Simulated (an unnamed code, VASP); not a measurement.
# Cross-check of Cu2O (Cuprite) between VASP and the unnamed code

Aim: how closely do two programs agree when they are given the same cell, functional and k mesh? The cell is taken from a series of VASP runs on this material, whose earlier steps may have relaxed, scaled or displaced it; both programs get it as it stands.

Main program and level: unnamed code; plane waves, with VASP 6.6.1 beside it; relaxation of cell and atoms at PBEsol and zone-centre phonons at PBEsol.

## Step 1: Starting point

Symmetry: Pn-3m, No. 224, cubic system. Conventional cell: a = 4.233 Å, b = 4.233 Å, c = 4.233 Å, α = 90.00°, β = 90.00°, γ = 90.00°. Nearest to Cu lie 2 O at 1.83 Å. O has 4 Cu at 1.83 Å nearest. Farther neighbours and most contacts between anions are not listed.

## Step 2: unnamed code: relaxation of cell and atoms, PBEsol

The unnamed code runs on its default PAW (the set named soft_2) files.

The relaxed volume is the usual yardstick between codes: its relative difference is about their pressure difference at one cell divided by the bulk modulus.

Input file input.yaml:

```yaml
crystal:
  lattice:
    - [4.2328119204, 0.0, 0.0]
    - [0.0, 4.2328119204, 0.0]
    - [0.0, 0.0, 4.2328119204]
  atoms:
    - { symbol: Cu, position: [0.25, 0.25, 0.25] }
    - { symbol: Cu, position: [0.25, 0.75, 0.75] }
    - { symbol: Cu, position: [0.75, 0.75, 0.25] }
    - { symbol: Cu, position: [0.75, 0.25, 0.75] }
    - { symbol: O, position: [0.0, 0.0, 0.0] }
    - { symbol: O, position: [0.5, 0.5, 0.5] }
hamiltonian:
  xc: pbesol
  pseudopotentials: { kind: paw }
kpoints:
  mp_grid: { grid: [5, 5, 5] }
scf:
  occupations: { method: gaussian, width: 0.05 }
relax:
  f_tol: 0.01
  max_steps: 60
  cell: { stress_tol: 0.05 }
output:
  forces: true
  stress: true
```

Started as:

```bash
dft run input.yaml --threads 4 --pin off --max-ram 9216MiB --backend cpu --events-out ev --progress --plain --runs-dir out
```

Numbers of over 12 decimals in the logs are rounded to 6 here.

Log:

```text
Engine: dft, aarch64-unknown-linux-gnu
Pseudopotentials: kind: paw
Pseudopotential: Cu, paw, valence charge 19, recommended cutoff 420 eV (normal), Cu.paw
Pseudopotential: O, paw, valence charge 6, recommended cutoff 420 eV (normal), O.paw
Functional definition: PBEsol
  exchange = pbesol_x
  correlation = pbesol_c
Crystal: 6 atoms, lattice volume = 75.838 Å³
Basis set: ecut = 420 eV, 1503 PW (Γ), exchange–correlation on 60×60×60 points (8 copies of the dense FFT grid, shifted against one another)
Bands: 53, of which v1, the nominal top of the filled ones, is band 44 counted from 1 (43 counted from 0)
Symmetry: 48 space group operations
Space group: Pn-3m (ITA 224), of the structure as read, at distance tolerance 4.2e-5 Å
k-points: 10 of 125
Non-local potential: Cu, projectors of the file, l = 0: 3, l = 1: 2, l = 2: 3, l = 3: 1
Non-local potential: O, projectors of the file, l = 0: 2, l = 1: 2, l = 2: 1
PAW form: soft (Blöchl's): semilocal exchange-correlation on the pseudo side does not see the compensation charge
PAW frozen core: Cu, regenerated for the run's functional, and the local potential with it (the file was generated under x = pbe(κ = 0.804, μ = 0.219515), c = pbe(β = 0.066725))
PAW frozen core: O, regenerated for the run's functional, and the local potential with it (the file was generated under x = pbe(κ = 0.804, μ = 0.219515), c = pbe(β = 0.066725))
PAW one-centre angular grid: Cu, 590 points (default); XC on 64 Gauss nodes
PAW one-centre angular grid: O, 110 points (default); XC on 64 Gauss nodes
Initial density: superposition of atomic densities (neutral atoms: chi_scale 0, normalization atom), corrected by the library's trained network
Initial wavefunctions: pseudopotential atomic-orbital guess
Functional: x = pbesol(κ = 0.804, μ = 0.123457), c = pbesol(β = 0.046)
SCF iter   1: F=—  HF=-27473.987490 eV  |F-HF|=—  |Δ(HF+E_count)|=         —  Δρ=1.98e-2  dr2=1.96e-1  ethr=1.77e-3  ⟨swp⟩=6.0  Hψ=1920  notcnv=0  defer=1
preconditioner: auto → Resta (q_TF=auto, 2.797 Å⁻¹)  ε∞=11.2  [insulator: Δε(μ)=0.537 eV  Ē_g=10.015 eV  σ=0.050 eV  W_gap=1.00  n_scr=26 (ndim 8)  ℏωp=31.9 eV  f_vac=0.020  D(μ)=0.00/eV (n_scr^D=0)  ε∞_Penn≈11.2]
SCF iter   2: F=—  HF=-27473.954990 eV  |F-HF|=—  |Δ(HF+E_count)|=   3.25e-2  Δρ=9.65e-3  dr2=3.65e-2  ethr=2.22e-4  ⟨swp⟩=2.1  Hψ=933  notcnv=0  defer=34
SCF iter   3: F=—  HF=-27473.941359 eV  |F-HF|=—  |Δ(HF+E_count)|=   1.36e-2  Δρ=4.03e-3  dr2=8.26e-3  ethr=4.15e-5  ⟨swp⟩=2.0  Hψ=912  notcnv=0  defer=34
SCF iter   4: F=—  HF=-27473.940068 eV  |F-HF|=—  |Δ(HF+E_count)|=   1.29e-3  Δρ=1.43e-3  dr2=1.32e-3  ethr=9.39e-6  ⟨swp⟩=1.8  Hψ=554  notcnv=0  defer=34
SCF iter   5: F=—  HF=-27473.939896 eV  |F-HF|=—  |Δ(HF+E_count)|=   1.72e-4  Δρ=4.14e-4  dr2=7.31e-5  ethr=1.50e-6  ⟨swp⟩=2.1  Hψ=673  notcnv=0  defer=34
SCF iter   6: F=—  HF=-27473.939775 eV  |F-HF|=—  |Δ(HF+E_count)|=   1.21e-4  Δρ=1.42e-4  dr2=1.10e-5  ethr=8.31e-8  ⟨swp⟩=2.0  Hψ=755  notcnv=0  defer=34
SCF iter   7: F=—  HF=-27473.939774 eV  |F-HF|=—  |Δ(HF+E_count)|=   9.28e-7  Δρ=5.16e-5  dr2=1.51e-6  ethr=1.25e-8  ⟨swp⟩=1.4  Hψ=539  notcnv=0  defer=34
SCF iter   8: F=-27473.939774 eV  HF=-27473.939774 eV  |F-HF|=8.51e-9  |Δ(HF+E_count)|=   1.27e-7  Δρ=4.94e-6  dr2=1.66e-8  ethr=1.14e-10  ⟨swp⟩=3.1  Hψ=1989  notcnv=0
SCF 1 converged in 8 iterations: F = -27473.939774 eV  dr2 = 1.66e-8
  greatest PAW one-centre occupation: 1.000 electrons in one spin orbital (limit 2), on the Cu atom at site 3 (counted from 0), in its partial waves of l = 0
relax step   1: F+E_penalty+E_count = -27473.93977391 eV  Δ(F+E_penalty+E_count) = +0.000e0 eV  max|allowed force component| = 2.698e-18 eV/Å  Δτ_max = 0.0000 Å  P = -0.893 GPa  Ω = 75.838 Å³  (8 SCF iters, dr2 threshold 1.00e-7 eV, accepted)
[...]
relax step   2: F+E_penalty+E_count = -27473.94144016 eV  Δ(F+E_penalty+E_count) = -1.666e-3 eV  max|allowed force component| = 2.005e-17 eV/Å  Δτ_max = 0.0000 Å  P = -0.467 GPa  Ω = 75.594 Å³  energy of the carried Pulay correction = +6.271e-4 eV  (5 SCF iters, dr2 threshold 6.00e-7 eV, accepted)
[...]
relax step   3: F+E_penalty+E_count = -27473.94251357 eV  Δ(F+E_penalty+E_count) = -1.073e-3 eV  max|allowed force component| = 1.272e-17 eV/Å  Δτ_max = 0.0000 Å  P = +0.001 GPa  Ω = 75.328 Å³  energy of the carried Pulay correction = +1.311e-3 eV  (6 SCF iters, dr2 threshold 5.45e-7 eV, accepted)
[...]
relax step   4: F+E_penalty+E_count = -27473.94145794 eV  Δ(F+E_penalty+E_count) = +1.056e-3 eV  max|allowed force component| = 1.349e-17 eV/Å  Δτ_max = 0.0000 Å  P = -0.024 GPa  Ω = 75.328 Å³  stress off target by 2.39e-2 GPa  SCF on the basis re-selected at this cell (its energy is not comparable with the rows above)  (7 SCF iters)
basis re-selected at this cell: Δ(F+E_penalty+E_count) = +1.056e-3 eV, ΔP = -0.025 GPa vs the last step (what re-selecting the basis moved, of the pressure what is left beyond the Pulay correction that the steps carried, after the strain that the cell walked since its last selection, with what the two solves' SCF thresholds leave and, on support functions, any second-order correction that the steps lacked; it is no m [...]
SCF converged after 7 iterations
Free energy (F): -27473.941458 eV
Harris-Foulkes:  -27473.941458 eV  (|F-HF|=0.00e0)
Internal energy: -27473.941458 eV  (E = F + TS)
E sigma→0 (E₀):  -27473.941458 eV
Fermi energy:    11.570562 eV
--- Per-component energies (eV) ---
  E_band       = -1808.264345
  E_kinetic    = 1545.051707
  E_local      = -19551.594222  (includes V_loc(G=0)·N_el)
  E_nonlocal   = 1683.107642
  E_hartree    = 8522.900524
  E_xc         = -494.725439
  E_vxc        = -639.241978  (∫ρ·V_xc dr)
  E_paw        = -6822.875537  (= ΣΔE_a)
  E_vpaw       = -1891.394625  (= ΣTr[D̂ρ^β])
  E_aug_tail   = 0.005718  (compensation charges beyond the density's cutoff)
  E_ewald      = -12356.707238
  E_core_change = 0.895385  (= ΣΔE_core)
  E_smearing   = -0.000000  (= −TS)
  E_closure    = 0.000000  (closes the sum)
  Σ components = -27473.941458   (vs F -27473.941458, Δ=0.00e0)
--- Forces (eV/Å), atoms counted from 1 ---
  atom   1  Cu    -0.00000000     0.00000000     0.00000000
  atom   2  Cu     0.00000000     0.00000000     0.00000000
  atom   3  Cu    -0.00000000    -0.00000000     0.00000000
  atom   4  Cu     0.00000000    -0.00000000     0.00000000
  atom   5  O      0.00000000     0.00000000     0.00000000
  atom   6  O     -0.00000000    -0.00000000    -0.00000000
  max |Σ_I F_I| component: 4.63e-18 eV/Å
--- Stress (GPa, compression-positive) ---
       -0.023851       0.000000      -0.000000
        0.000000      -0.023851      -0.000000
       -0.000000      -0.000000      -0.023851
  P = ⅓ Tr σ = -0.0239 GPa (-0.239 kbar)
--- Relaxed structure (3 steps of the walk, 3 accepted, 1 SCFs on fresh bases) ---
  F+E_penalty+E_count = -27473.94145794 eV   max|allowed force component| = 1.349e-17 eV/Å   (the final SCF, on the basis selected at the relaxed cell)
  cell:  # Å, volume = 75.3280 Å³
    - [4.223302, 0, 0]
    - [0, 4.223302, 0.0]
    - [0, 0.0, 4.223302]
  atoms:
    - { symbol: Cu, position: [0.25, 0.25, 0.25] }
    - { symbol: Cu, position: [0.25, 0.75, 0.75] }
    - { symbol: Cu, position: [0.75, 0.75, 0.25] }
    - { symbol: Cu, position: [0.75, 0.25, 0.75] }
    - { symbol: O, position: [0, 0, 0] }
    - { symbol: O, position: [0.5, 0.5, 0.5] }
```

It took 5.1 s on 4 threads of Arm Neoverse V1, shared host; peak memory 0.42 GiB; 14 s of CPU time.

## Step 3: VASP: relaxation of cell and atoms, PBEsol

The same cell, functional, mesh and smearing now go to VASP, with its own data sets and cutoff.

Lines of VASP's logs that name or quote its potential files are left out.

Input file INCAR:

```
SYSTEM = Cu2O
PREC = Accurate
ENCUT = 520
EDIFF = 1E-06
NELM = 100
ISMEAR = 0
SIGMA = 0.05
LREAL = .FALSE.
ALGO = Normal
GGA = PS
NBANDS = 34
LASPH = .TRUE.
LORBIT = 11
LWAVE = .FALSE.
LCHARG = .FALSE.
KPAR = 4
IBRION = 2
NSW = 60
ISIF = 3
EDIFFG = -0.01
```

Input file POSCAR:

```
Cu2O
1.0
    4.2328119204      0.0000000000      0.0000000000
    0.0000000000      4.2328119204      0.0000000000
    0.0000000000      0.0000000000      4.2328119204
Cu O
4 2
Direct
    0.2500000000      0.2500000000      0.2500000000
    0.2500000000      0.7500000000      0.7500000000
    0.7500000000      0.7500000000      0.2500000000
    0.7500000000      0.2500000000      0.7500000000
    0.0000000000      0.0000000000      0.0000000000
    0.5000000000      0.5000000000      0.5000000000
```

Input file KPOINTS:

```
Automatic mesh
0
Gamma
5 5 5
0 0 0
```

Potentials, in the order of the species: Cu and O (PBE family, release 64).

Started as:

```bash
mpirun -np 4 vasp_std
```

Log:

```text
[banner, memory and clock lines left out]
running    4 mpi-ranks, on    1 nodes
 distrk:  each k-point on    1 cores,    4 groups
 distr:  one band on    1 cores,    1 groups

 POSCAR found type information on POSCAR CuO
 POSCAR found :  2 types and       6 ions
|                                                                             |
|               ----> ADVICE to this user running VASP <----                  |
|                                                                             |
|     You enforced a specific xc type in the INCAR file but a different       |
|     [... a line on the potential file left out ...]
|     I HOPE YOU KNOW WHAT YOU ARE DOING!                                     |
|                                                                             |

 LDA part: xc-table for (Slater+PW92), standard interpolation
 POSCAR, INCAR and KPOINTS ok, starting setup
 FFT: planning ... GRIDC
 FFT: planning ... GRID_SOFT
 FFT: planning ... GRID
 WAVECAR not read
 entering main loop
       N       E                     dE             d eps       ncg     rms          rms(c)
DAV:   1     0.531202583583E+03    0.53120E+03   -0.25469E+04   680   0.262E+03
DAV:   2     0.539154265707E+02   -0.47729E+03   -0.46188E+03   682   0.476E+02
DAV:   3    -0.308615800787E+02   -0.84777E+02   -0.81674E+02   916   0.225E+02
DAV:   4    -0.362444596271E+02   -0.53829E+01   -0.53051E+01  1034   0.627E+01
DAV:   5    -0.362951071586E+02   -0.50648E-01   -0.50596E-01   928   0.809E+00    0.194E+01
DAV:   6    -0.338347310862E+02    0.24604E+01   -0.70712E+01   874   0.159E+02    0.134E+01
DAV:   7    -0.298963685391E+02    0.39384E+01   -0.16683E+01   870   0.100E+02    0.326E+00
DAV:   8    -0.300030186836E+02   -0.10665E+00   -0.21336E+00   946   0.959E+00    0.159E+00
DAV:   9    -0.299755382273E+02    0.27480E-01   -0.12483E-01   988   0.467E+00    0.833E-01
DAV:  10    -0.299647035778E+02    0.10835E-01   -0.63860E-02   968   0.463E+00    0.279E-01
DAV:  11    -0.299633582383E+02    0.13453E-02   -0.72360E-03  1080   0.111E+00    0.556E-02
DAV:  12    -0.299633313694E+02    0.26869E-04   -0.72949E-04   856   0.279E-01    0.298E-02
DAV:  13    -0.299633316085E+02   -0.23917E-06   -0.21037E-04   912   0.216E-01    0.146E-02
DAV:  14    -0.299633283629E+02    0.32456E-05   -0.21182E-05   894   0.997E-02    0.440E-03
DAV:  15    -0.299633281048E+02    0.25806E-06   -0.69944E-07   428   0.163E-02
   1 F= -.29963328E+02 E0= -.29963328E+02  d E =-.299633E+02
 curvature:   0.00 expect dE= 0.000E+00 dE for cont linesearch  0.000E+00
 trial: gam= 0.00000 g(F)=  0.255E-56 g(S)=  0.292E-04 ort = 0.000E+00 (trialstep = 0.100E+01)
 search vector abs. value=  0.292E-04
 reached required accuracy - stopping structural energy minimisation
```

Parts of OUTCAR (step 3):

```text
ion  position               nearest neighbor table
   1  0.250  0.250  0.250-   5 1.83   6 1.83
   2  0.250  0.750  0.750-   5 1.83   6 1.83
   3  0.750  0.750  0.250-   5 1.83   6 1.83
   4  0.750  0.250  0.750-   5 1.83   6 1.83
   5  0.000  0.000  0.000-   1 1.83   2 1.83   3 1.83   4 1.83
   6  0.500  0.500  0.500-   1 1.83   2 1.83   3 1.83   4 1.83

  LATTYP: Found a simple cubic cell.
 ALAT       =     4.2328119204

 Subroutine GETGRP returns: Found 48 space group operations
 (whereof 24 operations were pure point group operations)

The static configuration has the point symmetry T_d .
 The point group associated with its full space group is O_h .

 Found     10 irreducible k-points:

   k-points           NKPTS =     10   k-points in BZ     NKDIM =     10   number of bands    NBANDS=     34

   dimension x,y,z NGX =    32 NGY =   32 NGZ =   32
   dimension x,y,z NGXF=    64 NGYF=   64 NGZF=   64

   ENCUT  =  520.0 eV  38.22 Ry    6.18 a.u.   7.87  7.87  7.87*2*pi/ulx,y,z

   NELECT =      56.0000    total number of electrons

 k-points in reciprocal lattice and weights: Automatic mesh
   0.00000000  0.00000000  0.00000000       0.008
   0.20000000  0.00000000  0.00000000       0.048
   0.40000000  0.00000000  0.00000000       0.048
   0.20000000  0.20000000  0.00000000       0.096
   0.40000000  0.20000000  0.00000000       0.192
   0.40000000  0.40000000  0.00000000       0.096
   0.20000000  0.20000000  0.20000000       0.064
   0.40000000  0.20000000  0.20000000       0.192
   0.40000000  0.40000000  0.20000000       0.192
   0.40000000  0.40000000  0.40000000       0.064

 average (electrostatic) potential at core
       1 -65.7635       2 -65.7635       3 -65.7635       4 -65.7635       5 -71.8836
       6 -71.8836

 E-fermi :   5.0447

 k-point     1 :       0.0000    0.0000    0.0000
  band No.  band energies     occupation
    ...
     24       3.2143      2.00000
     25       3.2143      2.00000
     26       4.8266      2.00000
     27       4.8266      2.00000
     28       4.8266      2.00000
     29       5.3757      0.00000
     30       5.9401      0.00000
     31       5.9401      0.00000
     32      12.8457      0.00000
     33      12.8457      0.00000
    ...

 k-point     2 :       0.2000    0.0000    0.0000
  band No.  band energies     occupation
    ...
     24       3.1906      2.00000
     25       3.1906      2.00000
     26       3.6953      2.00000
     27       4.7254      2.00000
     28       4.7254      2.00000
     29       5.7228      0.00000
     30       6.5720      0.00000
     31       7.1395      0.00000
     32      12.2667      0.00000
     33      12.4081      0.00000
    ...

 k-point     3 :       0.4000    0.0000    0.0000
  band No.  band energies     occupation
    ...
     24       3.1014      2.00000
     25       3.5073      2.00000
     26       3.5073      2.00000
     27       4.4796      2.00000
     28       4.4796      2.00000
     29       6.6122      0.00000
     30       7.4896      0.00000
     31       8.0582      0.00000
     32      10.0558      0.00000
     33      12.3644      0.00000
    ...

  Total       -0.0348099     -0.0348099     -0.0348099      0.0000000     -0.0000000      0.0000000
  in kB       -0.7354039     -0.7354039     -0.7354039      0.0000000     -0.0000000      0.0000000
  external PRESSURE =      -0.7354039 kB  Pullay stress =       0.0000000 kB

  energy-cutoff  :      520.00
  volume of cell :       75.84
      direct lattice vectors                 reciprocal lattice vectors
     4.232811920  0.000000000  0.000000000     0.236249571  0.000000000  0.000000000
     0.000000000  4.232811920  0.000000000     0.000000000  0.236249571  0.000000000
     0.000000000  0.000000000  4.232811920     0.000000000  0.000000000  0.236249571

 POSITION                                       TOTAL-FORCE (eV/Angst)
 -----------------------------------------------------------------------------------
      1.05820      1.05820      1.05820        -0.000000      0.000000     -0.000000
      1.05820      3.17461      3.17461        -0.000000     -0.000000      0.000000
      3.17461      3.17461      1.05820         0.000000      0.000000     -0.000000
      3.17461      1.05820      3.17461        -0.000000      0.000000      0.000000
      0.00000      0.00000      0.00000         0.000000     -0.000000     -0.000000
      2.11641      2.11641      2.11641         0.000000     -0.000000     -0.000000
 -----------------------------------------------------------------------------------
    total drift:                               -0.000000      0.000000      0.000000

  FREE ENERGIE OF THE ION-ELECTRON SYSTEM (eV)
  ---------------------------------------------------
  free  energy   TOTEN  =       -29.9633281048 eV

  energy  without entropy=      -29.9633281048  energy(sigma->0) =      -29.96332810

 reached required accuracy - stopping structural energy minimisation

 total charge
# of ion       s       p       d       tot
------------------------------------------
    1        0.435   0.344   9.224  10.003
    2        0.435   0.344   9.224  10.003
    3        0.435   0.344   9.224  10.003
    4        0.435   0.344   9.224  10.003
    5        1.539   3.477   0.000   5.016
    6        1.539   3.477   0.000   5.016
--------------------------------------------------
tot          4.818   8.331  36.895  50.043

[... 3 further parts left out ...]
```

CONTCAR:

```
Cu2O
   1.00000000000000
     4.2328119203999997    0.0000000000000000    0.0000000000000000
     0.0000000000000000    4.2328119203999997    0.0000000000000000
     0.0000000000000000    0.0000000000000000    4.2328119203999997
  Cu              O
     4     2
Direct
     0.2500000000000000    0.2500000000000000    0.2500000000000000
     0.2500000000000000    0.7500000000000000    0.7500000000000000
     0.7500000000000000    0.7500000000000000    0.2500000000000000
     0.7500000000000000    0.2500000000000000    0.7500000000000000
     0.0000000000000000    0.0000000000000000    0.0000000000000000
     0.5000000000000000    0.5000000000000000    0.5000000000000000
```

This run has no spin polarisation, so a moment on Cu, if there is one, isn't seen. The gap is read on the k-mesh alone, so it is an upper bound where the band edges lie off the mesh. The run keeps the 48 symmetry operations of its start, so it cannot find a distortion of lower symmetry.

## Step 4: Side by side

Known differences besides the potentials themselves: both relaxations stop at a tolerance, which leaves soft axes loose, and VASP keeps its plane-wave basis; the data sets hold 88 valence electrons in the unnamed code (default PAW (the set named soft_2) files) and 56 in VASP; the cutoff is 420 eV in the unnamed code and 520 eV in VASP; the unnamed code makes its cores anew for this functional, VASP keeps those of its PBE data sets; the unnamed code adds a Pulay correction to the stress that steers its cell, VASP none. Total energies have different zeros and are not compared.

Both answers:

```
                                         quantity  unnamed  VASP  difference
                                      volume (Å³)   75.33  75.84     -0.67 %
edge a after relaxation, in the typed setting (Å)   4.223  4.233     -0.22 %
```

The walks stopped with -0.02 GPa left in the unnamed code and -0.07 GPa in VASP; each walk ends within a tolerance, so the volume difference is uncertain by about these residues over the bulk modulus, most in soft cells.

(Continued in part 2 of 2.)

[Lines on the potential files, build, host, timing and source positions are cut from VASP's logs without a mark.]

[Logs are printed without paths, hosts, clocks, repeated set-up lines and the standing remarks that a program may print on its own settings, such as how far it seeks lower states.]

[Hosts, paths, dates, database ids (printed as entryN), source tags and the programs' standing remarks are cut or masked in the printed files.]
